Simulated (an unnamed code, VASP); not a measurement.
# Cross-check of Rb2Te between VASP and the unnamed code, part 2 of 3

Wanted: the spread between two codes on one cell, functional and k mesh.  The cell comes out of the VASP series on this material, whose earlier steps may have relaxed, scaled or displaced it; both programs get it as it stands.

VASP 6.6.1 and the unnamed code.

So far: The structure; the unnamed code: zone-centre phonons, LDA.

## 3. VASP: zone-centre phonons, LDA

Level of this step: LDA; plane waves and PAW (Rb_sv, Te) (VASP).

The same cell, functional (in two slightly different forms) and mesh now go to VASP, with its own data sets and cutoff.

Lines of VASP's logs that name or quote its potential files are left out.

The input, INCAR:

```
SYSTEM = Rb2Te
PREC = Accurate
ENCUT = 400
EDIFF = 1E-08
NELM = 100
ISMEAR = 0
SIGMA = 0.02
LREAL = .FALSE.
ALGO = Normal
GGA = CA
NBANDS = 18
LORBIT = 11
LWAVE = .FALSE.
LCHARG = .FALSE.
KPAR = 4
IBRION = 8
LEPSILON = .TRUE.
```

The input, POSCAR:

```
Rb2Te
1.0
    0.0000000000      4.2811040000      4.2811040000
    4.2811040000      0.0000000000      4.2811040000
    4.2811040000      4.2811040000      0.0000000000
Rb Te
2 1
Direct
    0.2500000000      0.2500000000      0.2500000000
    0.7500000000      0.7500000000      0.7500000000
    0.0000000000      0.0000000000      0.0000000000
```

The input, KPOINTS:

```
Automatic mesh
0
Gamma
8 8 8
0 0 0
```

Potentials, in the order of the species: Rb_sv and Te (LDA family, release 64).

Launch:

```console
mpirun -np 4 vasp_std
```

Output:

```text
[banner, memory and clock lines left out]
running    4 mpi-ranks, on    1 nodes
 distrk:  each k-point on    1 cores,    4 groups
 distr:  one band on    1 cores,    1 groups

 POSCAR found type information on POSCAR RbTe
 POSCAR found :  2 types and       3 ions
 LDA part: xc-table for (Slater(with rela. corr.)+CA(PZ))
 , standard interpolation
 POSCAR, INCAR and KPOINTS ok, starting setup
 FFT: planning ... GRIDC
 FFT: planning ... GRID_SOFT
 FFT: planning ... GRID
 WAVECAR not read
 entering main loop
       N       E                     dE             d eps       ncg     rms          rms(c)
DAV:   1     0.120050423802E+03    0.12005E+03   -0.83041E+03  1044   0.851E+02
DAV:   2     0.138559718925E+01   -0.11866E+03   -0.11634E+03  1252   0.193E+02
DAV:   3    -0.954193883026E+01   -0.10928E+02   -0.10904E+02  1760   0.546E+01
DAV:   4    -0.975539644833E+01   -0.21346E+00   -0.21337E+00  1468   0.777E+00
DAV:   5    -0.976411540536E+01   -0.87190E-02   -0.87184E-02  1590   0.113E+00    0.384E+00
DAV:   6    -0.903991414241E+01    0.72420E+00   -0.14608E+00  1188   0.397E+00    0.280E+00
DAV:   7    -0.891334334924E+01    0.12657E+00   -0.10118E+00  1170   0.288E+00    0.156E+00
DAV:   8    -0.892079404110E+01   -0.74507E-02   -0.19807E-01  1138   0.143E+00    0.284E-01
DAV:   9    -0.891407179072E+01    0.67223E-02   -0.44062E-02  1202   0.578E-01    0.235E-01
DAV:  10    -0.891486421158E+01   -0.79242E-03   -0.39797E-03  1406   0.188E-01    0.850E-02
DAV:  11    -0.891560828240E+01   -0.74407E-03   -0.10140E-03  1112   0.151E-01    0.361E-02
DAV:  12    -0.891560922996E+01   -0.94756E-06   -0.12837E-04  1432   0.537E-02    0.151E-02
DAV:  13    -0.891563601225E+01   -0.26782E-04   -0.43559E-05  1118   0.289E-02    0.112E-02
DAV:  14    -0.891563437605E+01    0.16362E-05   -0.84469E-06  1456   0.111E-02    0.655E-03
DAV:  15    -0.891563461528E+01   -0.23923E-06   -0.57545E-07  1184   0.366E-03    0.172E-03
DAV:  16    -0.891563459827E+01    0.17010E-07   -0.13639E-07  1328   0.128E-03    0.657E-04
DAV:  17    -0.891563459973E+01   -0.14618E-08   -0.10644E-08   984   0.505E-04
   1 F= -.89156346E+01 E0= -.89156346E+01  d E =-.198534E-28
 Linear response reoptimize wavefunctions to high precision
DAV:   1    -0.891563459996E+01   -0.22737E-09   -0.16993E-09   954   0.181E-04
DAV:   2    -0.891563459999E+01   -0.30923E-10   -0.45025E-10   682   0.903E-05
 Linear response G [H, r] |phi>, progress :
  Direction:   1
       N       E                     dE             d eps       ncg     rms
RMM:   1    -0.836033308241E+02   -0.83603E+02    0.79013E+02  2027   0.110E+02
RMM:   2    -0.896880280134E+02   -0.60847E+01   -0.20564E+01  2131   0.242E+01
RMM:   3    -0.902731352346E+02   -0.58511E+00   -0.51478E+00  2465   0.751E+00
RMM:   4    -0.903629291916E+02   -0.89794E-01   -0.12934E+00  2499   0.287E+00
RMM:   5    -0.903882570444E+02   -0.25328E-01   -0.39518E-01  2555   0.141E+00
RMM:   6    -0.903913241685E+02   -0.30671E-02   -0.39035E-02  2594   0.732E-01
RMM:   7    -0.903933723845E+02   -0.20482E-02   -0.47930E-02  2628   0.397E-01
RMM:   8    -0.903937978060E+02   -0.42542E-03    0.78711E-03  2650   0.200E-01
RMM:   9    -0.903938725525E+02   -0.74747E-04   -0.43430E-03  2656   0.112E-01
RMM:  10    -0.903939079963E+02   -0.35444E-04    0.70235E-03  2601   0.629E-02
RMM:  11    -0.903939405507E+02   -0.32554E-04   -0.18410E-03  2509   0.358E-02
RMM:  12    -0.903939629810E+02   -0.22430E-04    0.24558E-03  2438   0.216E-02
RMM:  13    -0.903939642934E+02   -0.13124E-05    0.24660E-05  2397   0.144E-02
RMM:  14    -0.903939420893E+02    0.22204E-04    0.16202E-03  2324   0.107E-02
RMM:  15    -0.903939552941E+02   -0.13205E-04    0.50044E-04  2309   0.866E-03
RMM:  16    -0.903939340019E+02    0.21292E-04    0.10705E-03  2285   0.761E-03
RMM:  17    -0.903939434403E+02   -0.94383E-05    0.49683E-04  2264   0.698E-03
RMM:  18    -0.903939282335E+02    0.15207E-04    0.96803E-04  2233   0.666E-03
RMM:  19    -0.903939379635E+02   -0.97299E-05    0.78378E-04  2216   0.648E-03
RMM:  20    -0.903939291059E+02    0.88576E-05    0.95769E-04  2175   0.639E-03
 Linear response G [H, r] |phi>, progress :
  Direction:   2
       N       E                     dE             d eps       ncg     rms
RMM:   1    -0.835415853440E+02   -0.83542E+02    0.78921E+02  2061   0.108E+02
RMM:   2    -0.895423662706E+02   -0.60008E+01   -0.20247E+01  2122   0.235E+01
RMM:   3    -0.901165983685E+02   -0.57423E+00   -0.54613E+00  2471   0.771E+00
RMM:   4    -0.902089975027E+02   -0.92399E-01   -0.14359E+00  2500   0.299E+00
RMM:   5    -0.902350970034E+02   -0.26100E-01   -0.43659E-01  2568   0.150E+00
RMM:   6    -0.902381575792E+02   -0.30606E-02   -0.11923E-01  2588   0.802E-01
RMM:   7    -0.902403386124E+02   -0.21810E-02   -0.19387E-02  2614   0.438E-01
RMM:   8    -0.902400199890E+02    0.31862E-03   -0.11708E-02  2652   0.226E-01
RMM:   9    -0.902404157297E+02   -0.39574E-03    0.47066E-03  2642   0.124E-01
[...]
dielectric tensor                  component  3 :     0.121    -0.195     4.077
 Linear response to external field, progress :
  Direction:   1
       N       E                     dE             d eps       ncg     rms          rms(c)
RMM:   1    -0.126647312429E+01   -0.12665E+01   -0.33426E+00  4773   0.394E+00
[...]
RMM:  13    -0.125194239599E+01    0.15326E-05   -0.17689E-04  5257   0.290E-03    0.109E-03
RMM:  14    -0.125193367254E+01    0.87235E-05   -0.12517E-04  4536   0.176E-03    0.625E-05
RMM:  15    -0.125193509673E+01   -0.14242E-05   -0.66325E-05  4179   0.976E-04    0.246E-04
RMM:  16    -0.125193314139E+01    0.19553E-05   -0.43871E-05  3715   0.624E-04    0.158E-04
RMM:  17    -0.125193215493E+01    0.98646E-06   -0.26063E-05  3812   0.445E-04    0.474E-05
RMM:  18    -0.125193242311E+01   -0.26818E-06   -0.16827E-05  3256   0.324E-04    0.563E-05
RMM:  19    -0.125193234374E+01    0.79366E-07   -0.11187E-05  3087   0.267E-04    0.257E-05
RMM:  20    -0.125193233557E+01    0.81751E-08   -0.69319E-06  2967   0.237E-04    0.136E-05
RMM:  21    -0.125193228742E+01    0.48149E-07   -0.50586E-06  2864   0.221E-04    0.456E-06
 change of polarisation eV/A/(eV/A) component  2 :     0.150     2.230    -0.067
 dielectric tensor                  component  2 :     0.173     3.572    -0.077
 Linear response to external field, progress :
  Direction:   3
       N       E                     dE             d eps       ncg     rms          rms(c)
RMM:   1    -0.126576460910E+01   -0.12658E+01   -0.33355E+00  4776   0.394E+00
RMM:   2    -0.137175598866E+01   -0.10599E+00   -0.21436E-01  4640   0.134E+00    0.265E+00
RMM:   3    -0.118980704325E+01    0.18195E+00   -0.23645E-01  3958   0.190E+00    0.122E+00
RMM:   4    -0.119864838336E+01   -0.88413E-02   -0.23723E-01  4014   0.180E+00    0.340E-01
RMM:   5    -0.124645035112E+01   -0.47802E-01   -0.47321E-02  4581   0.644E-01    0.692E-02
RMM:   6    -0.124950154677E+01   -0.30512E-02   -0.14874E-02  5053   0.252E-01    0.466E-02
RMM:   7    -0.125140267204E+01   -0.19011E-02   -0.71592E-03  4507   0.124E-01    0.286E-02
RMM:   8    -0.125147798958E+01   -0.75318E-04   -0.46431E-03  4411   0.736E-02    0.344E-02
RMM:   9    -0.125193522005E+01   -0.45723E-03   -0.18275E-03  5017   0.378E-02    0.113E-02
RMM:  10    -0.125193639618E+01   -0.11761E-05   -0.13217E-03  5041   0.206E-02    0.671E-03
RMM:  11    -0.125190721921E+01    0.29177E-04   -0.47028E-04  5420   0.102E-02    0.181E-03
RMM:  12    -0.125194198139E+01   -0.34762E-04   -0.35717E-04  5156   0.547E-03    0.151E-03
RMM:  13    -0.125193975126E+01    0.22301E-05   -0.14935E-04  5245   0.297E-03    0.114E-03
RMM:  14    -0.125193141406E+01    0.83372E-05   -0.12309E-04  4543   0.180E-03    0.584E-05
RMM:  15    -0.125193268881E+01   -0.12748E-05   -0.57409E-05  4209   0.100E-03    0.267E-04
RMM:  16    -0.125193059558E+01    0.20932E-05   -0.42534E-05  3693   0.636E-04    0.172E-04
RMM:  17    -0.125192985681E+01    0.73877E-06   -0.21820E-05  3695   0.447E-04    0.819E-05
RMM:  18    -0.125192984299E+01    0.13825E-07   -0.16179E-05  3311   0.328E-04    0.540E-05
RMM:  19    -0.125192982794E+01    0.15053E-07   -0.83350E-06  3271   0.267E-04    0.146E-05
RMM:  20    -0.125192991652E+01   -0.88583E-07   -0.68117E-06  2920   0.230E-04    0.181E-05
RMM:  21    -0.125192989724E+01    0.19278E-07   -0.36991E-06  2932   0.212E-04    0.250E-06
 change of polarisation eV/A/(eV/A) component  3 :     0.008     0.063     2.230
 dielectric tensor                  component  3 :     0.009     0.072     3.572
 Linear response DOF=           2
 Linear response progress:
  Degree of freedom:   1/  2
       N       E                     dE             d eps       ncg     rms          rms(c)
RMM:   1    -0.231991079091E+00   -0.23199E+00    0.20805E-01  5883   0.289E+00
RMM:   2    -0.236770566194E+00   -0.47795E-02   -0.22482E-02  6675   0.694E-01    0.447E-02
RMM:   3    -0.238456921952E+00   -0.16864E-02   -0.32330E-03  8107   0.226E-01    0.300E-02
RMM:   4    -0.238537541535E+00   -0.80620E-04   -0.66134E-05  8318   0.339E-02    0.201E-02
RMM:   5    -0.238609014545E+00   -0.71473E-04   -0.17454E-05  7946   0.190E-02    0.142E-03
RMM:   6    -0.238608160811E+00    0.85373E-06   -0.45566E-06  8907   0.694E-03    0.107E-03
RMM:   7    -0.238612111221E+00   -0.39504E-05   -0.38412E-07  8760   0.260E-03    0.355E-04
RMM:   8    -0.238612707587E+00   -0.59637E-06   -0.32354E-07  8645   0.128E-03    0.147E-04
RMM:   9    -0.238612340776E+00    0.36681E-06   -0.58898E-08  8861   0.710E-04    0.641E-05
RMM:  10    -0.238612254375E+00    0.86401E-07   -0.31557E-08  8697   0.406E-04    0.413E-05
RMM:  11    -0.238612215778E+00    0.38597E-07    0.18362E-08  8810   0.270E-04    0.132E-05
RMM:  12    -0.238612250725E+00   -0.34946E-07   -0.34977E-08  8735   0.194E-04    0.757E-06
RMM:  13    -0.238612267931E+00   -0.17207E-07   -0.15365E-08  8662   0.157E-04    0.549E-06
RMM:  14    -0.238612263171E+00    0.47606E-08   -0.23496E-08  8312   0.136E-04    0.335E-06
 first order change of Fermi-energy  -0.17143E+00
 force on displaced ion       1 direction 1 :  -1.030  -0.000  -0.000
 Born effective charge ion    1 direction 1 :   0.978   0.000   0.000
 Linear response progress:
  Degree of freedom:   2/  2
       N       E                     dE             d eps       ncg     rms          rms(c)
RMM:   1    -0.554252101405E-01   -0.55425E-01    0.60356E-02  4514   0.628E-01
RMM:   2    -0.551920402030E-01    0.23317E-03   -0.24697E-03  4158   0.159E-01    0.713E-02
RMM:   3    -0.553336262368E-01   -0.14159E-03   -0.36414E-04  4065   0.629E-02    0.465E-02
RMM:   4    -0.555048730425E-01   -0.17125E-03   -0.97586E-05  4186   0.344E-02    0.137E-02
RMM:   5    -0.556017601984E-01   -0.96887E-04   -0.25280E-05  4209   0.164E-02    0.657E-03
RMM:   6    -0.555949984326E-01    0.67618E-05   -0.38795E-06  4334   0.647E-03    0.250E-03
RMM:   7    -0.555966656640E-01   -0.16672E-05   -0.13726E-06  4510   0.246E-03    0.897E-04
RMM:   8    -0.555938330639E-01    0.28326E-05    0.46719E-06  4888   0.101E-03    0.550E-04
RMM:   9    -0.555937599143E-01    0.73150E-07   -0.24421E-07  4869   0.483E-04    0.267E-04
RMM:  10    -0.555937107638E-01    0.49150E-07    0.19667E-06  5047   0.220E-04    0.178E-05
RMM:  11    -0.555937080733E-01    0.26905E-08   -0.77699E-07  5162   0.123E-04    0.680E-06
RMM:  12    -0.555936965878E-01    0.11485E-07    0.38414E-07  5343   0.655E-05    0.836E-06
RMM:  13    -0.555936886759E-01    0.79119E-08   -0.12362E-08  5288   0.431E-05    0.601E-06
 first order change of Fermi-energy  -0.92956E-03
 force on displaced ion       3 direction 1 :  -1.433   0.000   0.000
 Born effective charge ion    3 direction 1 :  -1.956   0.000   0.000
 Born effective charges drift removed
 Linear response finished
```

[end of part 2 of 3]

[Lines on the potential files, build, host, timing and source positions are cut from VASP's logs without a mark.]

[Logs are printed without paths, hosts, clocks, repeated set-up lines and the standing remarks that a program may print on its own settings, such as how far it seeks lower states.]

[Hosts, paths, dates, database ids (printed as entryN), source tags and the programs' standing remarks are cut or masked in the printed files.]
